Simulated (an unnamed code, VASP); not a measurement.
**Cross-check of Br (solid Br2 (Cmce)) between VASP and the unnamed code**

Wanted: the spread between two codes on one cell, functional and k mesh. The cell is taken from a series of runs on this material, whose earlier steps may have relaxed, scaled, displaced or heated it; both programs get it as it stands.

Main program and level: unnamed code; plane waves, with VASP 6.6.1 beside it; HSE06.

### 1. The structure

It takes space group Cmce (No. 64, orthorhombic). The conventional cell has a = 8.577 Å, b = 4.269 Å, c = 8.718 Å, α = 90.00°, β = 90.00°, γ = 90.00°. Nearest to Br lie 1 Br at 2.39 Å.

### 2. The unnamed code: single point, HSE06

The unnamed code runs on its default PAW (the set named soft_2) files.

A single point takes one fixed geometry, so differences don't come from the geometry; what else differs is listed under the comparison.

The input, input.yaml:

```yaml
crystal:
  lattice:
    - [4.28845551, -2.1344419762, 0.0]
    - [4.28845551, 2.1344419762, 0.0]
    - [0.0, 0.0, 8.7178333613]
  atoms:
    - { symbol: Br, position: [0.8585735934, 0.1414264066, 0.1183296887] }
    - { symbol: Br, position: [0.6414264066, 0.3585735934, 0.6183296887] }
    - { symbol: Br, position: [0.1414264066, 0.8585735934, 0.8816703113] }
    - { symbol: Br, position: [0.3585735934, 0.6414264066, 0.3816703113] }
basis:
  ecutwfc: 420
  xc_grid: 2
hamiltonian:
  xc: hse06
kpoints:
  mp_grid: { grid: [5, 5, 3] }
scf:
  occupations: { method: fermi_dirac, width: 0.01 }
  max_iter: 150
output:
  forces: true
  stress: true
checkpoint:
  write: "../hse06.run"
  compress: false
  write_wavefunctions: false
  write_every: 100000
```

Started as:

```bash
> dft run input.yaml --threads 4 --pin off --max-ram 9420MiB --backend cpu --events-out ev --progress --plain --runs-dir out
```

Numbers of over 12 decimals in the logs are rounded to 6 here.

Output:

```text
Warning: output.stress: scf.convergence.dr2_threshold = 1e-7 eV (the SCF's general default) is looser than the 4e-10 eV advised for a printed stress (1e-10 eV for each atom of the cell: 4). What an SCF threshold leaves in a stress goes as its square root, and in the free energy as the threshold itself, and one threshold admits the most on a small cell: [figures from the program's tests cut] Set scf.convergence.dr2_threshold to 4e-10 eV or tighter. The threshold is an SCF's pass mark: one that does not reach it within its budget of iterations ends unconverged, or closes short of it on a stop that the run arms, and scf.convergence.dr2_threshold's page says what that costs each kind of run
Warning: output.stress: scf.exx.energy_threshold = 1e-6 eV is looser than the 4e-8 eV advised for a stress under a hybrid functional (1e-8 eV for each atom of the cell: 4). Every SCF of the exchange loop can meet its threshold on dr2 while the loop round them stops early: no threshold on dr2 bounds what that leaves in the stress. Set scf.exx.energy_threshold to 4e-8 eV or tighter. The threshold is the loop's pass mark: a loop that does not reach it within its budget of cycles ends unconverged, and scf.exx.energy_threshold's page has the law
Engine: dft, aarch64-unknown-linux-gnu
Pseudopotentials: kind: paw
Pseudopotential: Br, paw, valence charge 7, recommended cutoff 420 eV (normal), Br.paw
Functional definition: HSE06
  parameter a = 0.25
  parameter omega = 0.11/bohr
  exchange = pbe_x - a*pbe_x_sr(omega) + a*exact_x_sr(omega)
  correlation = pbe_c
Crystal: 4 atoms, lattice volume = 159.597 Å³
Basis set: ecut = 420 eV, 3081 PW (Γ), exchange–correlation on 72×72×120 points (8 copies of the dense FFT grid, shifted against one another)
Bands: 18, of which v1, the nominal top of the filled ones, is band 14 counted from 1 (13 counted from 0)
Symmetry: 8 space group operations
Space group: Cmce (ITA 64), of the structure as read, at distance tolerance 5.4e-5 Å
k-points: 18 of 75
Non-local potential: Br, projectors of the file, l = 0: 2, l = 1: 2, l = 2: 2
PAW form: soft (Blöchl's): semilocal exchange-correlation on the pseudo side does not see the compensation charge
PAW frozen core: Br, regenerated for the run's functional, and the local potential with it (the file was generated under x = pbe(κ = 0.804, μ = 0.219515), c = pbe(β = 0.066725))
PAW one-centre angular grid: Br, 110 points (default); XC on 64 Gauss nodes
Initial density: superposition of atomic densities (neutral atoms: chi_scale 0, normalization atom), corrected by the library's trained network
Initial wavefunctions: pseudopotential atomic-orbital guess
Functional: x = pbe(κ = 0.804, μ = 0.219515), c = pbe(β = 0.066725), warm-up for x = pbe(κ = 0.804, μ = 0.219515) + 0.25 (exact − pbe) at short range (hse, ω = 0.207870 Å⁻¹), c = pbe(β = 0.066725); HSE06 as pw.x's `hse` composes it (authors' and Libxc's form: `xc: wpbeh`)
SCF iter   1: F=—  HF=-11132.725082 eV  |F-HF|=—  |Δ(HF+E_count)|=         —  Δρ=1.47e-3  dr2=3.84e-3  ethr=1.77e-3  ⟨swp⟩=13.7  Hψ=1596  notcnv=0
preconditioner: auto → none  [insulator: Δε(μ)=1.365 eV  Ē_g=10.111 eV  σ=0.010 eV  W_gap=1.00  n_scr=22 (ndim 8)  ℏωp=15.6 eV  f_vac=0.154  D(μ)=0.00/eV (n_scr^D=0)]
iter 2 solved again at ethr=9.15e-7 eV; its pass at ethr=1.37e-5 eV (dr2=2.56e-4 eV) is discarded
SCF iter   2: F=—  HF=-11132.725129 eV  |F-HF|=—  |Δ(HF+E_count)|=   4.72e-5  Δρ=5.35e-4  dr2=2.60e-4  ethr=9.15e-7  ⟨swp⟩=2.4  Hψ=1599  notcnv=0  defer=9
SCF iter   3: F=-11132.725443 eV  HF=-11132.725395 eV  |F-HF|=4.80e-5  |Δ(HF+E_count)|=   2.66e-4  Δρ=1.78e-4  dr2=2.51e-5  ethr=9.15e-7  ⟨swp⟩=3.3  Hψ=880  notcnv=0  defer=6
SCF 1 stopped early in 3 iterations: F = -11132.725443 eV  dr2 = 2.51e-5
  greatest PAW one-centre occupation: 0.926 electrons in one spin orbital (limit 2), on the Br atom at site 3 (counted from 0), in its partial waves of l = 0
Initial density: handed on by an earlier stage of this run
Initial wavefunctions: those handed on with the density
Functional: x = pbe(κ = 0.804, μ = 0.219515) + 0.25 (exact − pbe) at short range (hse, ω = 0.207870 Å⁻¹), c = pbe(β = 0.066725); HSE06 as pw.x's `hse` composes it (authors' and Libxc's form: `xc: wpbeh`)
Exchange kernel: α = 0.2500, screened, ω = 0.2079 Å⁻¹, Wigner–Seitz truncation, v(0) = 1046.5668 eV·Å³, q-mesh 5×5×3, nearest image of the exchange supercell L = 21.34 Å, pair-density grid 20×20×36, without the augmentation charges, whose exchange is taken in its separable form by FFT convolution over the k-point mesh (sized by the pseudopotential files, 27×32×60 at the most), smooth part of the exact exchange by density-matrix convolution
Frozen-core exchange: fock
SCF iter   1: F=—  HF=-11139.743848 eV  |F-HF|=—  |Δ(HF+E_count)|=         —  Δρ=4.62e-3  dr2=2.09e-2  ethr=8.95e-7  ⟨swp⟩=8.9  Hψ=1702  notcnv=0
preconditioner: auto → none  [insulator: Δε(μ)=2.510 eV  Ē_g=11.618 eV  σ=0.010 eV  W_gap=1.00  n_scr=22 (ndim 8)  ℏωp=15.6 eV  f_vac=0.152  D(μ)=0.00/eV (n_scr^D=0)]
SCF iter   2: F=—  HF=-11139.736559 eV  |F-HF|=—  |Δ(HF+E_count)|=   7.29e-3  Δρ=1.94e-3  dr2=5.81e-3  ethr=8.95e-7  ⟨swp⟩=4.0  Hψ=1121  notcnv=0
SCF iter   3: F=—  HF=-11139.751605 eV  |F-HF|=—  |Δ(HF+E_count)|=   1.50e-2  Δρ=8.40e-4  dr2=8.76e-4  ethr=8.95e-7  ⟨swp⟩=4.2  Hψ=1035  notcnv=0
SCF iter   4: F=—  HF=-11139.751367 eV  |F-HF|=—  |Δ(HF+E_count)|=   2.37e-4  Δρ=8.50e-5  dr2=6.01e-5  ethr=8.95e-7  ⟨swp⟩=3.0  Hψ=833  notcnv=0
SCF iter   5: F=—  HF=-11139.751706 eV  |F-HF|=—  |Δ(HF+E_count)|=   3.39e-4  Δρ=1.22e-4  dr2=1.71e-5  ethr=2.00e-8  ⟨swp⟩=4.0  Hψ=942  notcnv=0
SCF iter   6: F=-11139.751701 eV  HF=-11139.751701 eV  |F-HF|=1.84e-8  |Δ(HF+E_count)|=   4.66e-6  Δρ=9.18e-6  dr2=2.29e-6  ethr=2.00e-8  ⟨swp⟩=3.1  Hψ=834  notcnv=0
SCF 2 stopped early in 6 iterations: F = -11139.751701 eV  dr2 = 2.29e-6
  Residual-converged pass: ⟨swp⟩=4.0  Hψ=942  notcnv=0  max |occ|·‖R‖ = 6.3e-6 eV (tolerance 6.7e-6 eV)  dr2=2.29e-6  dr2_onsite=6.08e-9  max |Δocc| = 0.0e0
hybrid outer 1: dexx = +1.997e-2 eV, tail = 3.15e-5 eV
Exchange kernel: α = 0.2500, screened, ω = 0.2079 Å⁻¹, Wigner–Seitz truncation, v(0) = 1046.5668 eV·Å³, q-mesh 5×5×3, nearest image of the exchange supercell L = 21.34 Å, pair-density grid 20×20×36, without the augmentation charges, whose exchange is taken in its separable form by FFT convolution over the k-point mesh (sized by the pseudopotential files, 27×32×60 at the most), smooth part of the exact exchange by density-matrix convolution
Frozen-core exchange: fock
SCF iter   1: F=—  HF=-11139.752673 eV  |F-HF|=—  |Δ(HF+E_count)|=         —  Δρ=4.79e-5  dr2=2.05e-6  ethr=5.63e-7  ⟨swp⟩=4.7  Hψ=1002  notcnv=0
preconditioner: auto → none  [insulator: Δε(μ)=2.552 eV  Ē_g=11.648 eV  σ=0.010 eV  W_gap=1.00  n_scr=22 (ndim 8)  ℏωp=15.6 eV  f_vac=0.162  D(μ)=0.00/eV (n_scr^D=0)]
SCF iter   2: F=—  HF=-11139.752673 eV  |F-HF|=—  |Δ(HF+E_count)|=   4.47e-7  Δρ=1.20e-5  dr2=1.64e-7  ethr=5.20e-9  ⟨swp⟩=3.0  Hψ=748  notcnv=0
SCF iter   3: F=—  HF=-11139.752673 eV  |F-HF|=—  |Δ(HF+E_count)|=   5.65e-7  Δρ=6.30e-6  dr2=5.37e-8  ethr=2.71e-10  ⟨swp⟩=4.2  Hψ=911  notcnv=0  defer=2
SCF iter   4: F=—  HF=-11139.752673 eV  |F-HF|=—  |Δ(HF+E_count)|=   1.62e-8  Δρ=9.92e-7  dr2=5.00e-9  ethr=1.68e-10  ⟨swp⟩=3.0  Hψ=660  notcnv=0
SCF iter   5: F=-11139.752673 eV  HF=-11139.752673 eV  |F-HF|=6.00e-10  |Δ(HF+E_count)|=   1.91e-8  Δρ=9.69e-7  dr2=1.23e-9  ethr=5.57e-12  ⟨swp⟩=4.3  Hψ=999  notcnv=0  defer=3
SCF 3 converged in 5 iterations: F = -11139.752673 eV  dr2 = 1.23e-9
  Residual-converged pass: ⟨swp⟩=3.3  Hψ=828  notcnv=0  max |occ|·‖R‖ = 5.9e-7 eV (tolerance 6.3e-7 eV)  dr2=1.23e-9  dr2_onsite=4.11e-11  max |Δocc| = 0.0e0
hybrid outer 2: dexx = +1.049e-6 eV, tail = 1.40e-8 eV, Δε = 1.00e-3 eV (about 1.82e-5 eV left of the loop's levels), ΔF = 8.51e-3 eV/Å (tail 1.60e-3)
Exchange kernel: α = 0.2500, screened, ω = 0.2079 Å⁻¹, Wigner–Seitz truncation, v(0) = 1046.5668 eV·Å³, q-mesh 5×5×3, nearest image of the exchange supercell L = 21.34 Å, pair-density grid 20×20×36, without the augmentation charges, whose exchange is taken in its separable form by FFT convolution over the k-point mesh (sized by the pseudopotential files, 27×32×60 at the most), smooth part of the exact exchange by density-matrix convolution
Frozen-core exchange: fock
SCF iter   1: F=—  HF=-11139.752673 eV  |F-HF|=—  |Δ(HF+E_count)|=         —  Δρ=1.49e-6  dr2=1.75e-9  ethr=2.50e-10  ⟨swp⟩=6.7  Hψ=1026  notcnv=0
SCF iter   2: F=-11139.752673 eV  HF=-11139.752673 eV  |F-HF|=3.64e-12  |Δ(HF+E_count)|=  5.06e-10  Δρ=1.23e-7  dr2=1.16e-11  ethr=6.23e-12  ⟨swp⟩=3.0  Hψ=667  notcnv=0
SCF 4 converged in 2 iterations: F = -11139.752673 eV  dr2 = 1.16e-11
  Residual-converged pass: ⟨swp⟩=3.0  Hψ=745  notcnv=0  max |occ|·‖R‖ = 1.1e-6 eV (tolerance 1.1e-6 eV)  dr2=1.11e-11  dr2_onsite=2.35e-12  max |Δocc| = 0.0e0
hybrid outer 3: dexx = +2.072e-10 eV, tail = 3.27e-11 eV, Δε = 2.19e-5 eV (about 1.01e-6 eV left of the loop's levels), ΔF = 2.11e-5 eV/Å (tail 2.23e-5)
hybrid SCF converged: 3 outer / 13 inner (+3 warm-up), last move |dexx| = 2.07e-10 eV, tail = 3.27e-11 eV
Stability not checked: this state was not tested for a lower state beside it, because the functional holds exact exchange (a hybrid, or Hartree-Fock), whose exchange loop this test does not read (fock_operator; see scf.lower_state_search)
Free energy (F): -11139.752673 eV
Frozen-core exchange: fock
Harris-Foulkes:  -11139.752673 eV  (|F-HF|=3.64e-12)
Internal energy: -11139.752673 eV  (E = F + TS)
E sigma→0 (E₀):  -11139.752673 eV
Fermi energy:    0.734481 eV
--- Per-component energies (eV) ---
  E_band       = -179.032421
  E_kinetic    = 522.699703
  E_local      = -1110.958693  (includes V_loc(G=0)·N_el)
  E_nonlocal   = 279.453077
  E_hartree    = 308.320957
  E_xc         = -827.172033
  E_vxc        = -325.243527  (∫ρ·V_xc dr)
  E_exx        = -51.454790  (= α·E_x^exact, valence–valence)
  E_paw        = -9166.261771  (= ΣΔE_a)
  E_vpaw       = -58.715293  (= ΣTr[D̂ρ^β])
  E_aug_tail   = 0.000000  (compensation charges beyond the density's cutoff)
  E_ewald      = -1092.926252
  E_core_change = -1.452871  (= ΣΔE_core)
  E_smearing   = -0.000000  (= −TS)
  E_closure    = -0.000001  (closes the sum)
  Σ components = -11139.752673   (vs F -11139.752673, Δ=-1.82e-12)
--- Forces (eV/Å), atoms counted from 1 ---
  atom   1  Br    -0.00000000    -0.37267482    -0.69499802
  atom   2  Br     0.00000000     0.37267482    -0.69499802
  atom   3  Br     0.00000000     0.37267482     0.69499802
  atom   4  Br    -0.00000000    -0.37267482     0.69499802
  max |Σ_I F_I| component: 5.55e-17 eV/Å
--- Stress (GPa, compression-positive) ---
       -0.041770       0.000000       0.000000
        0.000000      -0.503340       0.000000
        0.000000       0.000000      -2.133657
  P = ⅓ Tr σ = -0.8929 GPa (-8.929 kbar)
--- Band table (eV; the first three rows and the last of 18) ---
  k-point 0: bands = [... 10 lower, -1.7787, -1.3551, -0.8711, -0.5430, 2.0087]
  k-point 1: bands = [... 10 lower, -1.8153, -1.1710, -1.0951, -0.7068, 2.1466]
  k-point 2: bands = [... 10 lower, -1.3597, -1.3510, -0.7479, -0.7180, 2.1454]
  k-point 17: bands = [... 10 lower, -1.5621, -1.4557, -0.9304, -0.8923, 2.4100]
  guard bands above this table: 3 of the run's 18 bands. The solve was not asked for them (output.publish_guard_bands: true or output.eigenvalues: true publishes all)
```

It took 3.2 min on 4 threads of Arm Neoverse V2, overloaded host.

The column dr2 measures how far the density is from self-consistency, as an energy; F and HF (Harris–Foulkes) agree once it is small.

The run ends at a pressure of -0.89 GPa, with forces up to 0.79 eV/Å.

(Part 1 of 2 ends here.)

[Lines on the potential files, build, host, timing and source positions are cut from VASP's logs without a mark.]

[Logs are printed without paths, hosts, clocks, repeated set-up lines and the standing remarks that a program may print on its own settings, such as how far it seeks lower states.]

[Hosts, paths, dates, database ids (printed as entryN), source tags and the programs' standing remarks are cut or masked in the printed files.]

[VASP runs that did not converge can be left out without a line of their own.]
